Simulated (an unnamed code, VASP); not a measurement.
## Ba5Hf37O79 (glassy Ba4.1Hf30.6O65.3): VASP beside the unnamed code

One calculation is typed for both programs; each brings its own data sets. How far apart do they land? Of the first pair: The structure shown is the start of the unnamed-code relaxation below; VASP solves that cell, so the two are compared at the walk's first step.

Method: plane waves, with VASP 6.6.1 beside it; revPBE, in the unnamed code.

### Step 1. The structure

The cell holds 121 atoms: 5 Ba, 37 Hf and 79 O. Its edges and angles: a = 11.844 Å, b = 11.844 Å, c = 11.844 Å, α = 90.0°, β = 90.0°, γ = 90.0°. As first built, before any earlier steps moved the atoms or strained the cell (in the runner's words): 121 atoms (5 Ba, 37 Zr, 79 O) placed at random at 5.15 g/cm^3, melted at 4500 K for 20 ps at fixed volume with the Morse and Coulomb pair potential with partial charges (Pedone, Malavasi, Menziani, Cormack and Segre, J. Phys. Chem. B 110, 11780 (2006)). Quenched from 4500 K to 300 K at 20 K/ps and fixed volume, held 20 ps at zero pressure. Then Zr was replaced by Hf (the potential has no terms for the new elements, so the cell is a start for a DFT relaxation).

### Step 2. The unnamed code: relaxation, revPBE

The unnamed code runs on its default PAW (the set named soft_2) files.

The two programs are compared at the cell with which this relaxation starts, whose forces are those of its first step.

Input file input.yaml:

```yaml
crystal:
  lattice:
    - [11.84387, 0.0, 0.0]
    - [0.0, 11.84387, 0.0]
    - [0.0, 0.0, 11.84387]
  atoms:
    - { symbol: Ba, position: [0.85, 0.82379, 0.66328] }
    - { symbol: Ba, position: [0.1396, 0.11506, 0.2547] }
    - { symbol: Ba, position: [0.17667, 0.49328, 0.90998] }
    - { symbol: Ba, position: [0.98661, 0.83064, 0.0707] }
    - { symbol: Ba, position: [0.29773, 0.07016, 0.62916] }
    - { symbol: Hf, position: [0.5816, 0.62602, 0.71347] }
    - { symbol: Hf, position: [0.58987, 0.88433, 0.49111] }
    - { symbol: Hf, position: [0.58168, 0.29778, 0.18738] }
    - { symbol: Hf, position: [0.13544, 0.83088, 0.7867] }
    - { symbol: Hf, position: [0.78082, 0.32914, 0.92716] }
    - { symbol: Hf, position: [0.3117, 0.34652, 0.14643] }
    - { symbol: Hf, position: [0.36565, 0.28867, 0.40798] }
    - { symbol: Hf, position: [0.51295, 0.48762, 0.00178] }
    - { symbol: Hf, position: [0.47963, 0.0109, 0.03522] }
    - { symbol: Hf, position: [0.66908, 0.78989, 0.92892] }
    - { symbol: Hf, position: [0.31833, 0.45957, 0.59974] }
    - { symbol: Hf, position: [0.06321, 0.57212, 0.18284] }
    - { symbol: Hf, position: [0.09283, 0.3846, 0.39725] }
    - { symbol: Hf, position: [0.76646, 0.09789, 0.13195] }
    - { symbol: Hf, position: [0.89167, 0.57307, 0.86896] }
    - { symbol: Hf, position: [0.32531, 0.74215, 0.57983] }
    - { symbol: Hf, position: [0.36555, 0.74959, 0.89959] }
    - { symbol: Hf, position: [0.04593, 0.28151, 0.76097] }
    - { symbol: Hf, position: [0.86596, 0.28501, 0.27936] }
    - { symbol: Hf, position: [0.54874, 0.74853, 0.20864] }
    - { symbol: Hf, position: [0.63448, 0.0772, 0.76209] }
    - { symbol: Hf, position: [0.36945, 0.26086, 0.8591] }
    - { symbol: Hf, position: [0.31707, 0.5976, 0.29773] }
    - { symbol: Hf, position: [0.86678, 0.97269, 0.35235] }
    - { symbol: Hf, position: [0.82156, 0.42554, 0.58493] }
[... 85 atom lines left out ...]
    - { symbol: O, position: [0.23661, 0.50271, 0.15905] }
    - { symbol: O, position: [0.62433, 0.96555, 0.63536] }
    - { symbol: O, position: [0.21411, 0.60072, 0.59471] }
    - { symbol: O, position: [0.98803, 0.70527, 0.49589] }
    - { symbol: O, position: [0.98353, 0.88669, 0.83896] }
    - { symbol: O, position: [0.90264, 0.11174, 0.2476] }
kpoints:
  mp_grid: { grid: [1, 1, 1] }
hamiltonian:
  xc: revpbe
scf:
  occupations: { method: fixed }
output:
  forces: true
relax:
  f_tol: 0.05
  max_steps: 150
  cell: {}
```

Started as:

```sh
$ dft run input.yaml --threads 4 --pin off --max-ram 8192MiB --backend cpu --events-out ev --progress --plain --runs-dir out
```

Numbers of over 12 decimals in the logs are rounded to 6 here.

The program printed:

```text
Engine: dft, aarch64-unknown-linux-gnu
Pseudopotentials: kind: paw
Pseudopotential: Ba, paw, valence charge 10, recommended cutoff 420 eV (normal), Ba.paw
Pseudopotential: Hf, paw, valence charge 26, recommended cutoff 420 eV (normal), Hf.paw
Pseudopotential: O, paw, valence charge 6, recommended cutoff 420 eV (normal), O.paw
Functional definition: revPBE
  parameter kappa = 1.245
  parameter beta = 0.066725
  exchange = pbe_x(kappa = kappa, mu = beta*pi^2/3)
  correlation = pbe_c(beta = beta)
Crystal: 121 atoms, lattice volume = 1661.426 Å³
Basis set: ecut = 420 eV, 32423 PW (Γ), exchange–correlation on 160×160×160 points (8 copies of the dense FFT grid, shifted against one another)
Bands: 892, of which v1, the nominal top of the filled ones, is band 743 counted from 1 (742 counted from 0)
Symmetry: 1 space group operations
Space group: P1 (ITA 1), of the structure as read, at distance tolerance 1.2e-4 Å
k-points: 1
Non-local potential: Ba, projectors of the file, l = 0: 3, l = 1: 2, l = 2: 2, l = 3: 2
Non-local potential: Hf, projectors of the file, l = 0: 3, l = 1: 2, l = 2: 2, l = 3: 3
Non-local potential: O, projectors of the file, l = 0: 2, l = 1: 2, l = 2: 1
PAW form: soft (Blöchl's): semilocal exchange-correlation on the pseudo side does not see the compensation charge
PAW frozen core: Ba, regenerated for the run's functional, and the local potential with it (the file was generated under x = pbe(κ = 0.804, μ = 0.219515), c = pbe(β = 0.066725))
PAW frozen core: Hf, regenerated for the run's functional, and the local potential with it (the file was generated under x = pbe(κ = 0.804, μ = 0.219515), c = pbe(β = 0.066725))
PAW frozen core: O, regenerated for the run's functional, and the local potential with it (the file was generated under x = pbe(κ = 0.804, μ = 0.219515), c = pbe(β = 0.066725))
PAW one-centre angular grid: Ba, 194 points (default); XC on 64 Gauss nodes
PAW one-centre angular grid: Hf, 590 points (default); XC on 64 Gauss nodes
PAW one-centre angular grid: O, 110 points (default); XC on 64 Gauss nodes
Initial density: superposition of atomic densities (neutral atoms: chi_scale 0, normalization atom), corrected by the library's trained network
Initial wavefunctions: pseudopotential atomic-orbital guess
Functional: x = revpbe(κ = 1.245, μ = 0.219515), c = pbe(β = 0.066725)
SCF iter   1: F=—  HF=-656921.188932 eV  |F-HF|=—  |Δ(HF+E_count)|=         —  Δρ=5.36e-3  dr2=5.41e-1  ethr=1.77e-3  ⟨swp⟩=4.0  Hψ=2618  notcnv=0  defer=147
preconditioner: auto → Resta (q_TF=auto, 2.678 Å⁻¹)  ε∞=4.9  [insulator: Δε(μ)=3.387 eV  Ē_g=17.407 eV  n_scr=514 (ndim 8)  ℏωp=34.2 eV  f_vac=0.099  ε∞_Penn≈4.9]
SCF iter   2: F=—  HF=-656921.121377 eV  |F-HF|=—  |Δ(HF+E_count)|=   6.76e-2  Δρ=2.63e-3  dr2=8.50e-2  ethr=3.64e-5  ⟨swp⟩=2.0  Hψ=1732  notcnv=0  defer=147
SCF iter   3: F=—  HF=-656921.124762 eV  |F-HF|=—  |Δ(HF+E_count)|=   3.39e-3  Δρ=1.20e-3  dr2=2.94e-2  ethr=5.72e-6  ⟨swp⟩=2.0  Hψ=1494  notcnv=0  defer=147
SCF iter   4: F=—  HF=-656921.128036 eV  |F-HF|=—  |Δ(HF+E_count)|=   3.27e-3  Δρ=3.54e-4  dr2=2.66e-3  ethr=1.98e-6  ⟨swp⟩=2.0  Hψ=1493  notcnv=0  defer=147
SCF iter   5: F=—  HF=-656921.128534 eV  |F-HF|=—  |Δ(HF+E_count)|=   4.98e-4  Δρ=1.99e-4  dr2=7.92e-4  ethr=1.79e-7  ⟨swp⟩=2.0  Hψ=1494  notcnv=0  defer=146
SCF iter   6: F=—  HF=-656921.129192 eV  |F-HF|=—  |Δ(HF+E_count)|=   6.58e-4  Δρ=7.31e-5  dr2=1.32e-4  ethr=5.33e-8  ⟨swp⟩=2.0  Hψ=1346  notcnv=0  defer=143
SCF iter   7: F=—  HF=-656921.129316 eV  |F-HF|=—  |Δ(HF+E_count)|=   1.23e-4  Δρ=4.95e-5  dr2=4.06e-5  ethr=8.85e-9  ⟨swp⟩=2.0  Hψ=1492  notcnv=0  defer=143
SCF iter   8: F=—  HF=-656921.128292 eV  |F-HF|=—  |Δ(HF+E_count)|=   1.02e-3  Δρ=1.58e-5  dr2=4.97e-6  ethr=2.73e-9  ⟨swp⟩=2.0  Hψ=1631  notcnv=0  defer=143
SCF iter   9: F=—  HF=-656921.128302 eV  |F-HF|=—  |Δ(HF+E_count)|=   9.54e-6  Δρ=8.09e-6  dr2=1.16e-6  ethr=3.34e-10  ⟨swp⟩=2.0  Hψ=1492  notcnv=0  defer=143
SCF iter  10: F=—  HF=-656921.128302 eV  |F-HF|=—  |Δ(HF+E_count)|=   6.71e-7  Δρ=4.87e-6  dr2=3.74e-7  ethr=7.78e-11  ⟨swp⟩=3.0  Hψ=1493  notcnv=0  defer=143
SCF iter  11: F=-656921.128302 eV  HF=-656921.128302 eV  |F-HF|=5.58e-8  |Δ(HF+E_count)|=   9.46e-8  Δρ=1.90e-6  dr2=7.47e-8  ethr=6.73e-12  ⟨swp⟩=4.0  Hψ=3154  notcnv=0
SCF 1 converged in 11 iterations: F = -656921.128302 eV  dr2 = 7.47e-8
  greatest PAW one-centre occupation: 0.999 electrons in one spin orbital (limit 2), on the Hf atom at site 38 (counted from 0), in its partial waves of l = 0
relax step   1: F+E_penalty+E_count = -656921.12830242 eV  Δ(F+E_penalty+E_count) = +0.000e0 eV  max|allowed force component| = 2.366e0 eV/Å  Δτ_max = 0.0000 Å  P = +0.001 GPa  Ω = 1661.426 Å³  (11 SCF iters, dr2 threshold 1.00e-7 eV, accepted)
Crystal: 121 atoms, lattice volume = 1656.746 Å³
[...]
- { symbol: Hf, position: [0.670518, 0.803316, 0.925906] }
    - { symbol: Hf, position: [0.324400, 0.466870, 0.589967] }
    - { symbol: Hf, position: [0.052093, 0.536740, 0.172104] }
    - { symbol: Hf, position: [0.091436, 0.383967, 0.409816] }
    - { symbol: Hf, position: [0.767403, 0.094925, 0.125817] }
    - { symbol: Hf, position: [0.887660, 0.562754, 0.869621] }
    - { symbol: Hf, position: [0.320679, 0.745988, 0.580618] }
    - { symbol: Hf, position: [0.368954, 0.768304, 0.897516] }
    - { symbol: Hf, position: [0.044477, 0.281386, 0.761335] }
    - { symbol: Hf, position: [0.854702, 0.293120, 0.279248] }
    - { symbol: Hf, position: [0.552661, 0.739884, 0.224264] }
    - { symbol: Hf, position: [0.637983, 0.072861, 0.770097] }
    - { symbol: Hf, position: [0.368626, 0.262735, 0.862970] }
    - { symbol: Hf, position: [0.273964, 0.611431, 0.297282] }
    - { symbol: Hf, position: [0.859087, 0.979117, 0.352271] }
    - { symbol: Hf, position: [0.813391, 0.419097, 0.600967] }
    - { symbol: Hf, position: [0.950872, 0.133714, 0.559482] }
    - { symbol: Hf, position: [0.180465, 0.096704, 0.955497] }
    - { symbol: Hf, position: [0.648436, 0.482964, 0.391642] }
    - { symbol: Hf, position: [0.656394, 0.189746, 0.452479] }
    - { symbol: Hf, position: [0.041959, 0.576735, 0.625418] }
    - { symbol: Hf, position: [0.406586, 0.990623, 0.368747] }
    - { symbol: Hf, position: [0.853303, 0.701729, 0.368931] }
    - { symbol: Hf, position: [0.559970, 0.352626, 0.691477] }
    - { symbol: Hf, position: [0.895471, 0.035939, 0.861862] }
    - { symbol: Hf, position: [0.098774, 0.838289, 0.432653] }
    - { symbol: Hf, position: [0.762483, 0.591991, 0.126682] }
    - { symbol: Hf, position: [0.263591, 0.862644, 0.167684] }
    - { symbol: O, position: [0.212521, 0.230974, 0.822695] }
    - { symbol: O, position: [0.198993, 0.747324, 0.915015] }
    - { symbol: O, position: [0.989082, 0.391504, 0.230967] }
    - { symbol: O, position: [0.446587, 0.337350, 0.552725] }
    - { symbol: O, position: [0.553085, 0.060374, 0.423857] }
    - { symbol: O, position: [0.099675, 0.436103, 0.726283] }
    - { symbol: O, position: [0.786554, 0.568988, 0.448417] }
    - { symbol: O, position: [0.332972, 0.134036, 0.431301] }
    - { symbol: O, position: [0.723766, 0.712340, 0.249815] }
    - { symbol: O, position: [0.316083, 0.807891, 0.737617] }
    - { symbol: O, position: [0.548958, 0.489691, 0.816503] }
    - { symbol: O, position: [0.408653, 0.885789, 0.517848] }
    - { symbol: O, position: [0.725083, 0.371654, 0.755430] }
    - { symbol: O, position: [0.155685, 0.848192, 0.598258] }
    - { symbol: O, position: [0.735271, 0.669854, 0.807921] }
    - { symbol: O, position: [0.983825, 0.458328, 0.517352] }
    - { symbol: O, position: [0.553712, 0.328710, 0.365185] }
    - { symbol: O, position: [0.799848, 0.722745, 0.010562] }
    - { symbol: O, position: [0.092236, 0.165662, 0.639605] }
    - { symbol: O, position: [0.020377, 0.149738, 0.890110] }
    - { symbol: O, position: [0.777651, 0.496084, 0.981988] }
    - { symbol: O, position: [0.512452, 0.206913, 0.790476] }
    - { symbol: O, position: [0.154759, 0.980287, 0.086974] }
    - { symbol: O, position: [0.637258, 0.472301, 0.578345] }
[...]
- { symbol: O, position: [0.701392, 0.207080, 0.269533] }
    - { symbol: O, position: [0.385913, 0.611468, 0.954450] }
    - { symbol: O, position: [0.221370, 0.501489, 0.142574] }
    - { symbol: O, position: [0.630561, 0.975439, 0.635850] }
    - { symbol: O, position: [0.212405, 0.601118, 0.619202] }
    - { symbol: O, position: [0.989616, 0.709441, 0.498110] }
    - { symbol: O, position: [0.986960, 0.890266, 0.850165] }
    - { symbol: O, position: [0.903230, 0.120470, 0.246010] }
```

Wall time 14 min (4 threads of Arm Neoverse V1, shared host); peak memory 3.5 GiB.

### Step 3. VASP: single point, revPBE, start cell, pair 1

The same cell, functional and mesh now go to VASP, with its own data sets.

Lines of VASP's logs that name or quote its potential files are left out.

Input file INCAR:

```
SYSTEM = Ba5Hf37O79
PREC = Accurate
ENCUT = 520
EDIFF = 1E-06
NELM = 120
ISMEAR = 0
SIGMA = 0.01
LREAL = Auto
ALGO = Normal
GGA = RE
NBANDS = 544
LASPH = .TRUE.
LORBIT = 11
LWAVE = .FALSE.
LCHARG = .FALSE.
ISIF = 2
GGA_COMPAT = .FALSE.
EFERMI = MIDGAP
NCORE = 4
```

Input file POSCAR:

```
Ba5Hf37O79
1.0
   11.8438700000      0.0000000000      0.0000000000
    0.0000000000     11.8438700000      0.0000000000
    0.0000000000      0.0000000000     11.8438700000
Ba Hf O
5 37 79
Direct
    0.8500008865      0.8237932365      0.6632798232
    0.1395996410      0.1150637418      0.2546971556
    0.1766736717      0.4932762687      0.9099812815
    0.9866116396      0.8306406605      0.0707032414
    0.2977320757      0.0701628775      0.6291609077
    0.5816004397      0.6260200424      0.7134661221
    0.5898663190      0.8843308817      0.4911063698
    0.5816764284      0.2977827349      0.1873796318
    0.1354371502      0.8308770697      0.7867023194
    0.7808174186      0.3291407285      0.9271631654
    0.3116971058      0.3465168057      0.1464301786
    0.3656490657      0.2886725369      0.4079832014
    0.5129488925      0.4876193339      0.0017815123
    0.4796320797      0.0109001534      0.0352165297
    0.6690802922      0.7898938438      0.9289193482
    0.3183334501      0.4595710693      0.5997364037
    0.0632141352      0.5721187416      0.1828371976
    0.0928328325      0.3846040188      0.3972519117
    0.7664640021      0.0978903011      0.1319501143
    0.8916680105      0.5730728216      0.8689558396
    0.3253075220      0.7421476257      0.5798273706
    0.3655477475      0.7495860728      0.8995877192
    0.0459309330      0.2815127150      0.7609674878
    0.8659585085      0.2850081941      0.2793597025
    0.5487395589      0.7485306745      0.2086395747
    0.6344801150      0.0771960516      0.7620904316
    0.3694484995      0.2608606815      0.8591026413
    0.3170669722      0.5976002776      0.2977320757
    0.8667774976      0.9726888255      0.3523510474
    0.8215557922      0.4255365856      0.5849270551
[... 85 atom lines left out ...]
    0.2366118507      0.5027073077      0.1590527421
    0.6243314052      0.9655458900      0.6353582064
    0.2141107594      0.6007158133      0.5947127079
    0.9880300949      0.7052677883      0.4958936564
    0.9835298766      0.8866865307      0.8389571990
    0.9026441526      0.1117371265      0.2475964360
```

Input file KPOINTS:

```
Automatic mesh
0
Gamma
1 1 1
0 0 0
```

Potentials, in the order of the species: Ba_sv, Hf_pv and O (PBE family, release 64).

Started as:

```sh
$ mpirun -np 16 vasp_gam
```

The program printed:

```text
[banner, memory and clock lines left out]
running   16 mpi-ranks, on    1 nodes
[...]
|                                                                             |
|               ----> ADVICE to this user running VASP <----                  |
|                                                                             |
|     You enforced a specific xc type in the INCAR file but a different       |
|     [... a line on the potential file left out ...]
|     I HOPE YOU KNOW WHAT YOU ARE DOING!                                     |
|                                                                             |

 LDA part: xc-table for (Slater+PW92), standard interpolation
 POSCAR, INCAR and KPOINTS ok, starting setup
[...]
entering main loop
       N       E                     dE             d eps       ncg     rms          rms(c)
DAV:   1     0.859073408161E+04    0.85907E+04   -0.56840E+05  1096   0.170E+03
DAV:   2    -0.559888034270E+03   -0.91506E+04   -0.88031E+04  1344   0.462E+02
DAV:   3    -0.132880105525E+04   -0.76891E+03   -0.76378E+03  1288   0.119E+02
DAV:   4    -0.134776489114E+04   -0.18964E+02   -0.18879E+02  1296   0.196E+01
[...]
DAV:  18    -0.112689226195E+04   -0.81688E-05   -0.11198E-05  1144   0.471E-03    0.111E-02
DAV:  19    -0.112689226555E+04   -0.36048E-05   -0.37577E-06  1040   0.316E-03    0.320E-03
DAV:  20    -0.112689226599E+04   -0.44079E-06   -0.68183E-07   824   0.135E-03
   1 F= -.11268923E+04 E0= -.11268923E+04  d E =0.000000E+00
```

Parts of OUTCAR (step 3):

```text
  FREE ENERGIE OF THE ION-ELECTRON SYSTEM (eV)
  ---------------------------------------------------
  free  energy   TOTEN  =     -1126.8922659909 eV

  energy  without entropy=    -1126.8922659909  energy(sigma->0) =    -1126.89226599
```

Harder data sets than Ba_sv and Hf_pv exist (the GW ones), and pressures, volumes and forces can shift noticeably with them.

### Step 4. Differences

Known differences besides the potentials themselves: fixed occupations in the unnamed code, narrow Gaussian smearing in VASP; the data sets hold 1486 valence electrons in the unnamed code (on its default PAW (the set named soft_2) files) and 894 in VASP; the cutoff is 420 eV in the unnamed code and 520 eV in VASP (PREC = Accurate, projectors in real space); the unnamed code makes its cores anew for this functional, VASP keeps those of its PBE data sets. Total energies have different zeros and are not compared.

Forces on 10 of the 121 atoms, those with the largest forces and the largest differences (eV/Å; atoms numbered as in POSCAR):

```
atom         unnamed x, y, z            VASP x, y, z
 Hf7    2.302, -1.453, 2.168    2.219, -1.416, 2.169
Hf14    0.637, 0.774, -1.793    0.553, 0.675, -1.817
Hf19   0.524, -2.366, -1.138   0.629, -2.309, -1.036
Hf23  -0.551, -0.062, -2.265  -0.552, -0.110, -2.313
Hf27    -0.029, 0.691, 2.092    -0.065, 0.728, 2.131
Hf34    0.412, -1.436, 2.284    0.542, -1.399, 2.218
 O50   -0.225, -0.346, 0.287   -0.084, -0.286, 0.052
 O61   -0.089, -0.116, 0.159   -0.351, -0.013, 0.170
 O65   0.262, -0.425, -0.596   0.412, -0.520, -0.814
 O84  -0.554, -0.485, -2.023  -0.535, -0.461, -1.973
```

The forces differ by 64 meV/Å r.m.s., which is 9.8 % of the r.m.s. force of 0.650 eV/Å (both taken over all components).

### Step 5. The unnamed code: relaxation, revPBE

This run makes the geometry at which the two programs are then compared. The cell compared in this pair holds 1678.65 Å³, against 1661.43 Å³ for the pair before.

The structure compared here is the end of the unnamed-code relaxation.

This is the run of step 2 again, met here at its other cell.

(Continued in part 2 of 2.)

[Lines on the potential files, build, host, timing and source positions are cut from VASP's logs without a mark.]

[Logs are printed without paths, hosts, clocks, repeated set-up lines and the standing remarks that a program may print on its own settings, such as how far it seeks lower states.]

[Hosts, paths, dates, database ids (printed as entryN), source tags and the programs' standing remarks are cut or masked in the printed files.]

[VASP runs that did not converge can be left out without a line of their own.]
